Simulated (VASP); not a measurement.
# Sr3SnO: how cutoff and mesh change the relaxed cell

Aim: test the relaxed volume of Sr3SnO against cutoff and mesh. The starting structure is a computed structure from the Materials Project. The first relaxation on each setting starts from this cell expanded by 3 % in volume.

Method: Kohn-Sham DFT with plane waves and PAW; PBEsol, in VASP 6.6.1.

## Step 1: Set-up

Symmetry: Pm-3m, No. 221, cubic system. Conventional cell: a = 5.152 Å, b = 5.152 Å, c = 5.152 Å, α = 90.00°, β = 90.00°, γ = 90.00°. Sn has 12 Sr at 3.64 Å nearest. Nearest to Sr lie 2 O at 2.58 Å. O has 6 Sr at 2.58 Å nearest. Farther neighbours and most contacts between anions are not listed.

## Step 2: Reference relaxation

This run starts from the cell of an earlier relaxation, which isn't shown; the restart sets up the plane waves anew.

INCAR

```
SYSTEM = Sr3SnO
PREC = Accurate
ENCUT = 520
EDIFF = 1E-06
NELM = 100
ISMEAR = 1
SIGMA = 0.15
LREAL = .FALSE.
ALGO = Normal
GGA = PS
NBANDS = 31
LORBIT = 11
LWAVE = .FALSE.
LCHARG = .FALSE.
KPAR = 8
IBRION = 2
NSW = 50
ISIF = 3
EDIFFG = -0.006
```

POSCAR

```
Sr3SnO
1.0
    5.0991638790      0.0000000000      0.0000000000
    0.0000000000      5.0991638790      0.0000000000
    0.0000000000      0.0000000000      5.0991638790
Sn Sr O
1 3 1
Direct
    0.0000000000      0.0000000000      0.0000000000
    0.5000000000      0.5000000000      0.0000000000
    0.0000000000      0.5000000000      0.5000000000
    0.5000000000      0.0000000000      0.5000000000
    0.5000000000      0.5000000000      0.5000000000
```

KPOINTS

```
Automatic mesh
0
Gamma
6 6 6
0 0 0
```

PAW data sets: Sn_d, Sr_sv and O (PBE family, release 64).

Command:

```
$ mpirun -np 8 vasp_std
```

Output:

```text
[banner, memory and clock lines left out]
running    8 mpi-ranks, on    1 nodes
 distrk:  each k-point on    1 cores,    8 groups
 distr:  one band on    1 cores,    1 groups

 POSCAR found type information on POSCAR SnSrO
 POSCAR found :  3 types and       5 ions
|                                                                             |
|           W    W    AA    RRRRR   N    N  II  N    N   GGGG   !!!           |
|           W    W   A  A   R    R  NN   N  II  NN   N  G    G  !!!           |
|           W    W  A    A  R    R  N N  N  II  N N  N  G       !!!           |
|           W WW W  AAAAAA  RRRRR   N  N N  II  N  N N  G  GGG   !            |
|           WW  WW  A    A  R   R   N   NN  II  N   NN  G    G                |
|           W    W  A    A  R    R  N    N  II  N    N   GGGG   !!!           |
|                                                                             |
|     For optimal performance we recommend to set                             |
|       NCORE = 2 up to number-of-cores-per-socket                            |
|     NCORE specifies how many cores store one orbital (NPAR=cpu/NCORE).      |
|     This setting can greatly improve the performance of VASP for DFT.       |
|     The default, NCORE=1 might be grossly inefficient on modern             |
|     multi-core architectures or massively parallel machines. Do your        |
|     Unfortunately you need to use the default for GW and RPA                |
|     calculations (for HF NCORE is supported but not extensively tested      |
|     yet).                                                                   |
|                                                                             |

|                                                                             |
|               ----> ADVICE to this user running VASP <----                  |
|                                                                             |
|     You enforced a specific xc type in the INCAR file but a different       |
|     [... a line on the potential file left out ...]
|     I HOPE YOU KNOW WHAT YOU ARE DOING!                                     |
|                                                                             |

 LDA part: xc-table for (Slater+PW92), standard interpolation
 POSCAR, INCAR and KPOINTS ok, starting setup
 FFT: planning ... GRIDC
 FFT: planning ... GRID_SOFT
 FFT: planning ... GRID
 WAVECAR not read
 entering main loop
       N       E                     dE             d eps       ncg     rms          rms(c)
DAV:   1     0.502902279548E+03    0.50290E+03   -0.23874E+04  1247   0.175E+03
DAV:   2     0.443171563102E+02   -0.45859E+03   -0.43959E+03  1285   0.472E+02
DAV:   3    -0.211489192991E+02   -0.65466E+02   -0.64280E+02  1801   0.155E+02
DAV:   4    -0.252019441487E+02   -0.40530E+01   -0.40307E+01  1707   0.331E+01
DAV:   5    -0.254653410450E+02   -0.26340E+00   -0.26301E+00  2064   0.787E+00    0.293E+01
DAV:   6    -0.229646576537E+02    0.25007E+01   -0.14944E+01  1466   0.135E+01    0.256E+01
DAV:   7    -0.228668866189E+02    0.97771E-01   -0.14604E+00  1716   0.543E+00    0.132E+01
DAV:   8    -0.228246831500E+02    0.42203E-01   -0.22894E-01  1794   0.300E+00    0.918E-01
DAV:   9    -0.228246837788E+02   -0.62881E-06   -0.36812E-02  1840   0.722E-01    0.330E-01
DAV:  10    -0.228253945544E+02   -0.71078E-03   -0.68622E-03  1468   0.413E-01    0.209E-01
DAV:  11    -0.228252627009E+02    0.13185E-03   -0.98568E-04  1640   0.130E-01    0.408E-02
DAV:  12    -0.228252792850E+02   -0.16584E-04   -0.16436E-04  1872   0.565E-02    0.235E-02
DAV:  13    -0.228252775348E+02    0.17502E-05   -0.14523E-05  1450   0.149E-02    0.859E-03
DAV:  14    -0.228252775248E+02    0.99344E-08   -0.96068E-07  1103   0.552E-03
   1 F= -.22825278E+02 E0= -.22825352E+02  d E =-.228253E+02
 curvature:   0.00 expect dE= 0.000E+00 dE for cont linesearch  0.000E+00
 trial: gam= 0.00000 g(F)=  0.000E+00 g(S)=  0.600E-06 ort = 0.000E+00 (trialstep = 0.100E+01)
 search vector abs. value=  0.600E-06
 reached required accuracy - stopping structural energy minimisation
```

Elapsed: 17 s, on 8 MPI ranks of Intel Xeon Platinum 8259CL at 2.50GHz (Skylake/Cascade Lake), shared host; peak memory 2.5 GiB.

The logs omit lines about the potential files and the build; timing stands in the text.

From OUTCAR (step 2):

```text
ion  position               nearest neighbor table
   1  0.000  0.000  0.000-   2 3.61   3 3.61   4 3.61   3 3.61   4 3.61   2 3.61   3 3.61   3 3.61
                             2 3.61   4 3.61   4 3.61   2 3.61
   2  0.500  0.500  0.000-   5 2.55   5 2.55   4 3.61   1 3.61   3 3.61   4 3.61   3 3.61   1 3.61
                             4 3.61   4 3.61   1 3.61   3 3.61   3 3.61   1 3.61
   3  0.000  0.500  0.500-   5 2.55   5 2.55   4 3.61   1 3.61   1 3.61   2 3.61   1 3.61   4 3.61
                             1 3.61   2 3.61   4 3.61   2 3.61   2 3.61   4 3.61
   4  0.500  0.000  0.500-   5 2.55   5 2.55   3 3.61   1 3.61   1 3.61   2 3.61   2 3.61   3 3.61
                             2 3.61   2 3.61   1 3.61   3 3.61   1 3.61   3 3.61
   5  0.500  0.500  0.500-   2 2.55   3 2.55   4 2.55   2 2.55   4 2.55   3 2.55

  LATTYP: Found a simple cubic cell.
 ALAT       =     5.0991638790

 Subroutine GETGRP returns: Found 48 space group operations
 (whereof 48 operations were pure point group operations)

The static configuration has the point symmetry O_h .

 Found     20 irreducible k-points:

   k-points           NKPTS =     20   k-points in BZ     NKDIM =     20   number of bands    NBANDS=     31

   dimension x,y,z NGX =    40 NGY =   40 NGZ =   40
   dimension x,y,z NGXF=    80 NGYF=   80 NGZF=   80

   ENCUT  =  520.0 eV  38.22 Ry    6.18 a.u.   9.48  9.48  9.48*2*pi/ulx,y,z

   NELECT =      50.0000    total number of electrons

 k-points in reciprocal lattice and weights: Automatic mesh
   0.00000000  0.00000000  0.00000000       0.005
   0.16666667  0.00000000  0.00000000       0.028
   0.33333333  0.00000000  0.00000000       0.028
   0.50000000  0.00000000  0.00000000       0.014
   0.16666667  0.16666667  0.00000000       0.056
   0.33333333  0.16666667  0.00000000       0.111
   0.50000000  0.16666667  0.00000000       0.056
   0.33333333  0.33333333  0.00000000       0.056
   0.50000000  0.33333333  0.00000000       0.056
[...]
0.50000000  0.50000000  0.33333333       0.028
   0.50000000  0.50000000  0.50000000       0.005

 average (electrostatic) potential at core
       1-101.4385       2 -37.0365       3 -37.0365       4 -37.0365       5 -71.2540

 E-fermi :   4.3432

 k-point     1 :       0.0000    0.0000    0.0000
  band No.  band energies     occupation
    ...
     20       0.8566      2.00000
     21       0.8566      2.00000
     22       0.8566      2.00000
     23       4.1752      2.06705
     24       4.1752      2.06705
     25       4.4949     -0.05252
     26       4.4949     -0.05252
     27       4.4949     -0.05252
     28       4.9027     -0.00000
     29       4.9027     -0.00000
    ...

 k-point     2 :       0.1667    0.0000    0.0000
  band No.  band energies     occupation
    ...
     21       0.8212      2.00000
     22       0.8212      2.00000
     23       3.0464      2.00000
     24       4.0433      2.01603
     25       4.0433      2.01603
     26       4.4110      0.31437
     27       4.9856     -0.00000
     28       5.0001     -0.00000
     29       5.5696     -0.00000
     30       5.5696     -0.00000
    ...

 k-point     3 :       0.3333    0.0000    0.0000
  band No.  band energies     occupation
    ...
     21       0.7544      2.00000
     22       0.7544      2.00000
     23       1.9032      2.00000
     24       3.6573      2.00000
     25       3.6573      2.00000
     26       5.0270     -0.00000
     27       5.2445     -0.00000
     28       5.7094     -0.00000
     29       6.6038     -0.00000
     30       6.6038     -0.00000
    ...

  Total       -0.0045520     -0.0045520     -0.0045520     -0.0000000      0.0000000     -0.0000000
  in kB       -0.0550063     -0.0550063     -0.0550063     -0.0000000      0.0000000     -0.0000000
  external PRESSURE =      -0.0550063 kB  Pullay stress =       0.0000000 kB

  energy-cutoff  :      520.00
  volume of cell :      132.59
      direct lattice vectors                 reciprocal lattice vectors
     5.099163879  0.000000000  0.000000000     0.196110583  0.000000000  0.000000000
     0.000000000  5.099163879  0.000000000     0.000000000  0.196110583  0.000000000
     0.000000000  0.000000000  5.099163879     0.000000000  0.000000000  0.196110583

 POSITION                                       TOTAL-FORCE (eV/Angst)
 -----------------------------------------------------------------------------------
      0.00000      0.00000      0.00000         0.000000      0.000000      0.000000
      2.54958      2.54958      0.00000         0.000000      0.000000      0.000000
      0.00000      2.54958      2.54958         0.000000      0.000000      0.000000
      2.54958      0.00000      2.54958         0.000000      0.000000      0.000000
      2.54958      2.54958      2.54958         0.000000      0.000000      0.000000
 -----------------------------------------------------------------------------------
    total drift:                                0.000000      0.000000     -0.000000

  FREE ENERGIE OF THE ION-ELECTRON SYSTEM (eV)
  ---------------------------------------------------
  free  energy   TOTEN  =       -22.8252775248 eV

  energy  without entropy=      -22.8255021680  energy(sigma->0) =      -22.82535241

 reached required accuracy - stopping structural energy minimisation

 total charge
# of ion       s       p       d       tot
------------------------------------------
    1        1.122   1.289   9.915  12.326
    2        2.026   5.747   0.245   8.018
    3        2.026   5.747   0.245   8.018
    4        2.026   5.747   0.245   8.018
    5        1.550   3.405   0.000   4.955
--------------------------------------------------
tot          8.752  21.933  10.651  41.336

[... 3 further parts left out ...]
```

CONTCAR:

```
Sr3SnO
   1.00000000000000
     5.0991638789999998    0.0000000000000000    0.0000000000000000
     0.0000000000000000    5.0991638789999998    0.0000000000000000
     0.0000000000000000    0.0000000000000000    5.0991638789999998
  Sn              Sr              O
     1     3     1
Direct
     0.0000000000000000    0.0000000000000000    0.0000000000000000
     0.5000000000000000    0.5000000000000000    0.0000000000000000
     0.0000000000000000    0.5000000000000000    0.5000000000000000
     0.5000000000000000    0.0000000000000000    0.5000000000000000
     0.5000000000000000    0.5000000000000000    0.5000000000000000
```

The run shows no gap at this level; if that holds and bands cross the Fermi level widely, this k-mesh is coarse for it. The PAW data sets were made with PBE, which is usual practice but a small mismatch for other functionals. The run keeps the 48 symmetry operations of its start, so it cannot find a distortion of lower symmetry.

The reference relaxation ends at 26.517 Å³ an atom.

## Step 3: Relaxation with a cutoff of 400 eV

Against step 2 the input has ENCUT = 400. This run starts from the cell of an earlier relaxation, which isn't shown; the restart sets up the plane waves anew.

INCAR: that of step 2 with these lines changed.

```diff
@@ -2,3 +2,3 @@
 PREC = Accurate
-ENCUT = 520
+ENCUT = 400
 EDIFF = 1E-06
```

POSCAR: that of step 2 with these lines changed.

```diff
@@ -2,5 +2,5 @@
 1.0
-    5.0991638790      0.0000000000      0.0000000000
-    0.0000000000      5.0991638790      0.0000000000
-    0.0000000000      0.0000000000      5.0991638790
+    5.0821611202      0.0000000000      0.0000000000
+    0.0000000000      5.0821611202      0.0000000000
+    0.0000000000      0.0000000000      5.0821611202
 Sn Sr O
```

KPOINTS is that of step 2.

Command:

```
$ mpirun -np 8 vasp_std
```

Output:

```text
[banner, memory and clock lines left out]
running    8 mpi-ranks, on    1 nodes
[...]
[... a notice as in an earlier step ...]

 [... a notice as in an earlier step ...]

 LDA part: xc-table for (Slater+PW92), standard interpolation
 POSCAR, INCAR and KPOINTS ok, starting setup
[...]
entering main loop
       N       E                     dE             d eps       ncg     rms          rms(c)
DAV:   1     0.430803506210E+03    0.43080E+03   -0.20813E+04  1247   0.145E+03
DAV:   2     0.293152499707E+02   -0.40149E+03   -0.38587E+03  1320   0.415E+02
DAV:   3    -0.224411334217E+02   -0.51756E+02   -0.51081E+02  1860   0.137E+02
DAV:   4    -0.253113423491E+02   -0.28702E+01   -0.28557E+01  1730   0.286E+01
[...]
DAV:  11    -0.228340331693E+02    0.12312E-03   -0.82601E-04  1616   0.117E-01    0.447E-02
DAV:  12    -0.228340453766E+02   -0.12207E-04   -0.13023E-04  1826   0.516E-02    0.248E-02
DAV:  13    -0.228340446168E+02    0.75978E-06   -0.88152E-06  1433   0.123E-02
[...]
DAV:   8    -0.228346509787E+02   -0.48418E-05   -0.28275E-06  1359   0.125E-02    0.690E-03
DAV:   9    -0.228346503351E+02    0.64362E-06   -0.36405E-07   844   0.409E-03
   2 F= -.22834650E+02 E0= -.22834758E+02  d E =-.605718E-03
 trial-energy change:   -0.000606  1 .order   -0.000611   -0.001859    0.000636
 step:   0.7424(harm=  0.7451)  dis= 0.00000  next Energy=   -22.834732 (dE=-0.688E-03)
[...]
N       E                     dE             d eps       ncg     rms          rms(c)
DAV:   1    -0.228360373775E+02   -0.13864E-02   -0.31892E-02  1401   0.146E+00    0.249E-01
DAV:   2    -0.228350392680E+02    0.99811E-03   -0.36560E-03  1596   0.431E-01    0.101E-01
DAV:   3    -0.228347585103E+02    0.28076E-03   -0.61641E-04  1827   0.190E-01    0.895E-02
DAV:   4    -0.228347324210E+02    0.26089E-04   -0.14323E-04  1855   0.614E-02    0.784E-02
DAV:   5    -0.228347366731E+02   -0.42521E-05   -0.24318E-05  1782   0.204E-02    0.267E-02
DAV:   6    -0.228347338137E+02    0.28594E-05   -0.23987E-05  1987   0.240E-02    0.835E-03
DAV:   7    -0.228347335301E+02    0.28364E-06   -0.12011E-06  1007   0.536E-03
   3 F= -.22834734E+02 E0= -.22834838E+02  d E =-.688913E-03
[...]
reached required accuracy - stopping structural energy minimisation
```

The job ended after 27 s (8 MPI ranks; peak memory 2.1 GiB).

OUTCAR, selected parts (step 3):

```text
  Total       -0.0001205     -0.0001205     -0.0001205     -0.0000000      0.0000000     -0.0000000
  in kB       -0.0014784     -0.0014784     -0.0014784     -0.0000000      0.0000000     -0.0000000
  external PRESSURE =      -0.0014784 kB  Pullay stress =       0.0000000 kB

 POSITION                                       TOTAL-FORCE (eV/Angst)
 -----------------------------------------------------------------------------------
      0.00000      0.00000      0.00000        -0.000000      0.000000      0.000000
      2.53647      2.53647     -0.00000        -0.000000      0.000000      0.000000
      0.00000      2.53647      2.53647         0.000000     -0.000000      0.000000
      2.53647     -0.00000      2.53647         0.000000     -0.000000      0.000000
      2.53647      2.53647      2.53647         0.000000     -0.000000      0.000000
 -----------------------------------------------------------------------------------
    total drift:                                0.000000      0.000000      0.000000

  FREE ENERGIE OF THE ION-ELECTRON SYSTEM (eV)
  ---------------------------------------------------
  free  energy   TOTEN  =       -22.8347335301 eV

  energy  without entropy=      -22.8350464495  energy(sigma->0) =      -22.83483784

[... 2 parts as in an earlier step ...]

[... 2 further parts left out ...]
[key lines of the parts left out:]
E-fermi :   4.4270
```

With a cutoff of 400 eV the cell ends at 26.110 Å³ an atom, -1.54 % from the reference.

## Step 4: Relaxation with a 3×3×3 mesh

Against step 2 the input has a 3×3×3 mesh (also changed: KPAR and NCORE). This run starts from the cell of an earlier relaxation, which isn't shown; the restart sets up the plane waves anew.

INCAR: that of step 3 with these lines changed.

```diff
@@ -2,3 +2,3 @@
 PREC = Accurate
-ENCUT = 400
+ENCUT = 520
 EDIFF = 1E-06
@@ -14,3 +14,4 @@
 LCHARG = .FALSE.
-KPAR = 8
+KPAR = 2
+NCORE = 4
 IBRION = 2
```

POSCAR: that of step 3 with these lines changed.

```diff
@@ -2,5 +2,5 @@
 1.0
-    5.0821611202      0.0000000000      0.0000000000
-    0.0000000000      5.0821611202      0.0000000000
-    0.0000000000      0.0000000000      5.0821611202
+    5.0941964309      0.0000000000      0.0000000000
+    0.0000000000      5.0941964309      0.0000000000
+    0.0000000000      0.0000000000      5.0941964309
 Sn Sr O
```

KPOINTS

```
Automatic mesh
0
Gamma
3 3 3
0 0 0
```

Command:

```
$ mpirun -np 8 vasp_std
```

Output:

```text
[banner, memory and clock lines left out]
running    8 mpi-ranks, on    1 nodes
[...]
[... a notice as in an earlier step ...]

 LDA part: xc-table for (Slater+PW92), standard interpolation
 POSCAR, INCAR and KPOINTS ok, starting setup
[...]
entering main loop
       N       E                     dE             d eps       ncg     rms          rms(c)
DAV:   1     0.492882113905E+03    0.49288E+03   -0.23784E+04   248   0.173E+03
DAV:   2     0.436446918674E+02   -0.44924E+03   -0.43097E+03   255   0.467E+02
DAV:   3    -0.212580677853E+02   -0.64903E+02   -0.64088E+02   362   0.151E+02
DAV:   4    -0.250854716954E+02   -0.38274E+01   -0.38030E+01   337   0.328E+01
[...]
DAV:  12    -0.227258740621E+02   -0.66003E-05   -0.18325E-04   392   0.522E-02    0.197E-02
DAV:  13    -0.227258734968E+02    0.56533E-06   -0.12886E-05   259   0.169E-02    0.741E-03
DAV:  14    -0.227258734074E+02    0.89393E-07   -0.12998E-06   227   0.520E-03
   1 F= -.22725873E+02 E0= -.22724710E+02  d E =-.227259E+02
[...]
reached required accuracy - stopping structural energy minimisation
```

The job ended after 3.8 s (8 MPI ranks; peak memory 1.1 GiB; 24 s of CPU time).

From OUTCAR (step 4):

```text
  Total       -0.0041774     -0.0041774     -0.0041774     -0.0000000     -0.0000000     -0.0000000
  in kB       -0.0506277     -0.0506277     -0.0506277     -0.0000000     -0.0000000     -0.0000000
  external PRESSURE =      -0.0506277 kB  Pullay stress =       0.0000000 kB

 POSITION                                       TOTAL-FORCE (eV/Angst)
 -----------------------------------------------------------------------------------
      0.00000      0.00000      0.00000         0.000000      0.000000      0.000000
      2.54710      2.54710      0.00000         0.000000      0.000000      0.000000
      0.00000      2.54710      2.54710         0.000000      0.000000      0.000000
      2.54710      0.00000      2.54710         0.000000      0.000000      0.000000
      2.54710      2.54710      2.54710         0.000000      0.000000      0.000000
 -----------------------------------------------------------------------------------
    total drift:                                0.000000      0.000000     -0.000000

  FREE ENERGIE OF THE ION-ELECTRON SYSTEM (eV)
  ---------------------------------------------------
  free  energy   TOTEN  =       -22.7258734074 eV

  energy  without entropy=      -22.7223845803  energy(sigma->0) =      -22.72471047

[... 1 part as in an earlier step ...]

[... 3 further parts left out ...]
[key lines of the parts left out:]
E-fermi :   4.4687
```

With a 3×3×3 mesh the cell ends at 26.440 Å³ an atom, -0.29 % from the reference.

(Continued in part 2 of 2.)

[Lines on the potential files, build, host, timing and source positions are cut from VASP's logs without a mark.]

[Logs are printed without paths, hosts, clocks, repeated set-up lines and the standing remarks that a program may print on its own settings, such as how far it seeks lower states.]

[Hosts, paths, dates, database ids (printed as entryN), source tags and the programs' standing remarks are cut or masked in the printed files.]
